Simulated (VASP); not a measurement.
## Zr (Zirconium): pressure against volume scale, fitted and tested on a withheld row

System: Zr (Zirconium), 2 Zr in the cell, space group P6_3/mmc. From the study “Zr (Zirconium) with r2SCAN: from relaxation to properties”.

Method: r2SCAN; plane waves and PAW (Zr_sv) (VASP 6.6.1). Settings shared by all rows: PAW datasets (Zr_sv), PAW release PBE 64, 9×9×5 k-mesh, ENCUT 400 eV, ISMEAR 1, SIGMA 0.2 eV. The k-sampling is coarse for a metal, so the Fermi level, pressures and the shape of the cell carry errors. All values are for a static lattice at zero temperature.

The table, with one value held back:

```tsv
volume scale	pressure (GPa)
0.94	6.68
0.96	4.28
0.98	2.07
1	?
1.02	-1.83
1.04	-3.54
1.06	-5.11
```

**Question.** What pressure should the row at volume scale = 1 hold? Fit a suitable law to the other rows.

**Law.** The bulk modulus is B = −dP/d ln V, and it changes with volume, so the pressure is fitted as a parabola in u = ln(V/1). In symbols, P = c0 + c1 u + c2 u², with pressure in GPa.

**Fit.** Least squares on 6 rows gives c0 = 0.037436, c1 = -97.5177 and c2 = 158.388.

```tsv
volume scale	u	computed	fit	computed − fit
0.94	-0.061875	6.68	6.678	0.002
0.96	-0.040822	4.28	4.282	-0.002
0.98	-0.020203	2.07	2.072	-0.002
1.02	0.019803	-1.83	-1.832	0.002
1.04	0.039221	-3.54	-3.544	0.004
1.06	0.058269	-5.11	-5.107	-0.003
```

At V = 1, where u = 0, the slope gives B = −dP/d ln V = 97.5 GPa. The fit crosses zero pressure at u = 3.8e-4, V = 1.

Shape and fractional positions are held, so this modulus can lie above that of a cell free to relax.

**Prediction.** At volume scale = 1, u = 0, so the law predicts 0.037 GPa. The computed value is 0.04 GPa, within one unit of its last digit of the prediction. The row lies between fitted rows, so this is an interpolation. The miss is of the size of the rounding of the printed values.

Measured cost of this study's runs, whether or not they are used above (VASP, SCF, r2SCAN, Zr, 2 atoms, k-mesh 9×9×5, cutoff 400 eV): 7 runs, 69 to 83 s each, on 2 MPI ranks of AMD EPYC 7R43 (Zen 3), shared host.

[Lines on the potential files, build, host, timing and source positions are cut from VASP's logs without a mark.]

[Logs are printed without paths, hosts, clocks, repeated set-up lines and the standing remarks that a program may print on its own settings, such as how far it seeks lower states.]

[Hosts, paths, dates, database ids (printed as entryN), source tags and the programs' standing remarks are cut or masked in the printed files.]

[A measured line is paired with the nearest computed mode of its activity, which favours agreement.]

[In band tables of VASP the shares of atoms and orbitals are scaled to a sum of 1 inside the atoms' spheres.]
